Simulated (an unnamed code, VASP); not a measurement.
# Cross-check of La3Pb (Pm-3m) between VASP and the unnamed code, part 2 of 2

Aim: how closely do two programs agree when they are given the same cell, functional and k mesh? The cell is taken from a series of runs on this material, whose earlier steps may have relaxed, scaled, displaced or heated it; both programs get it as it stands.

VASP 6.6.1 and the unnamed code.

So far: Set-up; VASP: relaxation of cell and atoms, PBEsol.

## (3) the unnamed code: relaxation of cell and atoms, PBEsol

Level of this step: the unnamed code beside VASP: Kohn-Sham DFT, plane waves, PBEsol (unnamed code).

The unnamed code runs on its default PAW (the set named soft_2) files.

The same cell, functional, mesh and smearing now go to the unnamed code.

input.yaml reads:

```yaml
crystal:
  lattice:
    - [5.0733231, 0.0, 0.0]
    - [0.0, 5.0733231, 0.0]
    - [0.0, 0.0, 5.0733231]
  atoms:
    - { symbol: La, position: [0.5, 0.5, 0.0] }
    - { symbol: La, position: [0.5, 0.0, 0.5] }
    - { symbol: La, position: [0.0, 0.5, 0.5] }
    - { symbol: Pb, position: [0.0, 0.0, 0.0] }
basis:
  ecutwfc: 420
  xc_grid: 2
hamiltonian:
  xc: pbesol
kpoints:
  mp_grid: { grid: [8, 8, 8] }
scf:
  occupations: { method: fermi_dirac, width: 0.05 }
  max_iter: 150
output:
  forces: true
  stress: true
relax:
  f_tol: 0.01
  max_steps: 60
  cell: {}
checkpoint:
  write: "../pbesol.run"
  compress: false
  write_wavefunctions: false
  write_every: 100000
```

Command:

```bash
$ dft run input.yaml --threads 1 --pin off --max-ram 2355MiB --backend cpu --events-out ev --progress --plain --runs-dir out
```

Numbers of over 12 decimals in the logs are rounded to 6 here.

The program printed:

```text
Engine: dft, aarch64-unknown-linux-gnu
Pseudopotentials: kind: paw
Pseudopotential: La, paw, valence charge 11, recommended cutoff 420 eV (normal), La.paw
Pseudopotential: Pb, paw, valence charge 14, recommended cutoff 420 eV (normal), Pb.paw
Functional definition: PBEsol
  exchange = pbesol_x
  correlation = pbesol_c
Crystal: 4 atoms, lattice volume = 130.580 Å³
Basis set: ecut = 420 eV, 2517 PW (Γ), exchange–correlation on 72×72×72 points (8 copies of the dense FFT grid, shifted against one another)
Bands: 29, of which v1, the nominal top of the filled ones, is band 24 counted from 1 (23 counted from 0)
Symmetry: 48 space group operations
Space group: Pm-3m (ITA 221), of the structure as read, at distance tolerance 5.1e-5 Å
k-points: 35 of 512
Non-local potential: La, projectors of the file, l = 0: 3, l = 1: 2, l = 2: 2, l = 3: 3
Non-local potential: Pb, projectors of the file, l = 0: 2, l = 1: 2, l = 2: 2, l = 3: 2
PAW form: soft (Blöchl's): semilocal exchange-correlation on the pseudo side does not see the compensation charge
PAW frozen core: La, regenerated for the run's functional, and the local potential with it (the file was generated under x = pbe(κ = 0.804, μ = 0.219515), c = pbe(β = 0.066725))
PAW frozen core: Pb, regenerated for the run's functional, and the local potential with it (the file was generated under x = pbe(κ = 0.804, μ = 0.219515), c = pbe(β = 0.066725))
PAW one-centre angular grid: La, 590 points (default); XC on 64 Gauss nodes
PAW one-centre angular grid: Pb, 590 points (default); XC on 64 Gauss nodes
Initial density: superposition of atomic densities (neutral atoms: chi_scale 0, normalization atom), corrected by the library's trained network
Initial wavefunctions: pseudopotential atomic-orbital guess
Functional: x = pbesol(κ = 0.804, μ = 0.123457), c = pbesol(β = 0.046)
SCF iter   1: F=—  HF=-30240.441257 eV  |F-HF|=—  |Δ(HF+E_count)|=         —  Δρ=4.54e-3  dr2=7.91e-2  ethr=1.77e-3  ⟨swp⟩=6.0  Hψ=5054  notcnv=0
preconditioner: auto → Kerker (q_TF=auto, 2.301 Å⁻¹)  [metal: Δε(μ)=0.022 eV  Ē_g=12.704 eV  σ=0.050 eV  W_gap=0.11  n_scr=26 (ndim 8)  ℏωp=20.8 eV  f_vac=0.000  D(μ)=6.34/eV (n_scr^D=56)]
SCF iter   2: F=—  HF=-30240.429916 eV  |F-HF|=—  |Δ(HF+E_count)|=   1.13e-2  Δρ=2.73e-3  dr2=3.22e-2  ethr=1.68e-4  ⟨swp⟩=3.0  Hψ=1585  notcnv=0
SCF iter   3: F=—  HF=-30240.422208 eV  |F-HF|=—  |Δ(HF+E_count)|=   7.71e-3  Δρ=4.97e-4  dr2=5.06e-4  ethr=6.85e-5  ⟨swp⟩=2.3  Hψ=1564  notcnv=0
SCF iter   4: F=—  HF=-30240.422105 eV  |F-HF|=—  |Δ(HF+E_count)|=   1.03e-4  Δρ=1.32e-4  dr2=3.03e-5  ethr=1.08e-6  ⟨swp⟩=2.0  Hψ=1802  notcnv=0
SCF iter   5: F=—  HF=-30240.422131 eV  |F-HF|=—  |Δ(HF+E_count)|=   2.56e-5  Δρ=3.47e-5  dr2=1.64e-6  ethr=6.45e-8  ⟨swp⟩=2.6  Hψ=1754  notcnv=0
SCF iter   6: F=-30240.422131 eV  HF=-30240.422131 eV  |F-HF|=1.27e-8  |Δ(HF+E_count)|=   2.28e-8  Δρ=5.39e-6  dr2=4.76e-8  ethr=2.13e-10  ⟨swp⟩=4.1  Hψ=4861  notcnv=0
SCF 1 converged in 6 iterations: F = -30240.422131 eV  dr2 = 4.76e-8
  greatest PAW one-centre occupation: 0.976 electrons in one spin orbital (limit 2), on the Pb atom at site 3 (counted from 0), in its partial waves of l = 2
relax step   1: F+E_penalty+E_count = -30240.42213091 eV  Δ(F+E_penalty+E_count) = +0.000e0 eV  max|allowed force component| = 8.349e-30 eV/Å  Δτ_max = 0.0000 Å  P = -2.220 GPa  Ω = 130.580 Å³  (6 SCF iters, dr2 threshold 1.00e-7 eV, accepted)
[...]
relax step   2: F+E_penalty+E_count = -30240.47091606 eV  Δ(F+E_penalty+E_count) = -4.879e-2 eV  max|allowed force component| = 1.841e-30 eV/Å  Δτ_max = 0.0000 Å  P = +0.357 GPa  Ω = 122.825 Å³  energy of the carried Pulay correction = +3.029e-4 eV  (6 SCF iters, dr2 threshold 4.00e-7 eV, accepted)
[...]
relax step   3: F+E_penalty+E_count = -30240.47190316 eV  Δ(F+E_penalty+E_count) = -9.871e-4 eV  max|allowed force component| = 1.791e-30 eV/Å  Δτ_max = 0.0000 Å  P = -0.032 GPa  Ω = 123.844 Å³  energy of the carried Pulay correction = +2.620e-4 eV  (4 SCF iters, dr2 threshold 3.19e-7 eV, accepted)
[...]
relax step   4: F+E_penalty+E_count = -30240.47164498 eV  Δ(F+E_penalty+E_count) = +2.582e-4 eV  max|allowed force component| = 2.564e-30 eV/Å  Δτ_max = 0.0000 Å  P = -0.031 GPa  Ω = 123.844 Å³  stress off target by 3.13e-2 GPa  SCF on the basis re-selected at this cell (its energy is not comparable with the rows above)  (5 SCF iters)
basis re-selected at this cell: Δ(F+E_penalty+E_count) = +2.582e-4 eV, ΔP = +0.000 GPa vs the last step (what re-selecting the basis moved, of the pressure what is left beyond the Pulay correction that the steps carried, after the strain that the cell walked since its last selection, with what the two solves' SCF thresholds leave and, on support functions, any second-order correction that the steps lacked; it is no m [...]
SCF converged after 5 iterations
Free energy (F): -30240.471645 eV
Harris-Foulkes:  -30240.471645 eV  (|F-HF|=1.46e-11)
Internal energy: -30240.423399 eV  (E = F + TS)
E sigma→0 (E₀):  -30240.447522 eV
Entropy (-TS):   -0.048246 eV (-12.061 meV/atom)
Fermi energy:    12.665364 eV
--- Per-component energies (eV) ---
  E_band       = -86.205157
  E_kinetic    = 877.219447
  E_local      = -1906.905192  (includes V_loc(G=0)·N_el)
  E_nonlocal   = 641.409860
  E_hartree    = 708.309286
  E_xc         = -636.213982
  E_vxc        = -577.853731  (∫ρ·V_xc dr)
  E_paw        = -26245.545577  (= ΣΔE_a)
  E_vpaw       = -536.694100  (= ΣTr[D̂ρ^β])
  E_aug_tail   = 0.000049  (compensation charges beyond the density's cutoff)
  E_ewald      = -3679.267935
  E_core_change = 0.570645  (= ΣΔE_core)
  E_smearing   = -0.048246  (= −TS)
  E_closure    = -0.000000  (closes the sum)
  Σ components = -30240.471645   (vs F -30240.471645, Δ=0.00e0)
--- Forces (eV/Å), atoms counted from 1 ---
  atom   1  La    -0.00000000    -0.00000000     0.00000000
  atom   2  La    -0.00000000    -0.00000000    -0.00000000
  atom   3  La     0.00000000    -0.00000000     0.00000000
  atom   4  Pb     0.00000000    -0.00000000    -0.00000000
  max |Σ_I F_I| component: 3.42e-30 eV/Å
--- Stress (GPa, compression-positive) ---
       -0.031313       0.000000       0.000000
        0.000000      -0.031313      -0.000000
        0.000000      -0.000000      -0.031313
  P = ⅓ Tr σ = -0.0313 GPa (-0.313 kbar)
--- Relaxed structure (3 steps of the walk, 3 accepted, 1 SCFs on fresh bases) ---
  F+E_penalty+E_count = -30240.47164498 eV   max|allowed force component| = 2.564e-30 eV/Å   (the final SCF, on the basis selected at the relaxed cell)
  cell:  # Å, volume = 123.8441 Å³
    - [4.984540, 0, 0]
    - [0, 4.984540, 0]
    - [0, 0, 4.984540]
  atoms:
    - { symbol: La, position: [0.5, 0.5, 0] }
    - { symbol: La, position: [0.5, 0, 0.5] }
    - { symbol: La, position: [0, 0.5, 0.5] }
    - { symbol: Pb, position: [0, 0, 0] }
```

It took 37 s on 1 thread of Arm Neoverse V1, shared host; peak memory 0.45 GiB.

## (4) Comparison

Known differences besides the potentials themselves: the cutoff is 420 eV in the unnamed code and 600 eV in VASP; the unnamed code makes its cores anew for this functional, VASP keeps those of its PBE data sets; the unnamed code adds a Pulay correction to the stress that steers its cell, VASP none. Total energies have different zeros and are not compared.

Compared:

```csv
quantity,unnamed code,VASP,difference
volume (Å³),123.84,123.80,+0.04 %
"edge a after relaxation, in the typed setting (Å)",4.984,4.984,+0.01 %
```

## (5) Outcome

* difference in volume (relaxation of cell and atoms, PBEsol): 0.039 %

The difference in volume is 0.039 % (relaxation of cell and atoms, PBEsol), within the 1.2 % picked in this series as the mark of a large difference, as far as the stopping tolerances let one tell. How closely two codes agree says nothing of how well the functional describes the real material.

[Lines on the potential files, build, host, timing and source positions are cut from VASP's logs without a mark.]

[Logs are printed without paths, hosts, clocks, repeated set-up lines and the standing remarks that a program may print on its own settings, such as how far it seeks lower states.]

[Hosts, paths, dates, database ids (printed as entryN), source tags and the programs' standing remarks are cut or masked in the printed files.]

[VASP runs that did not converge can be left out without a line of their own.]
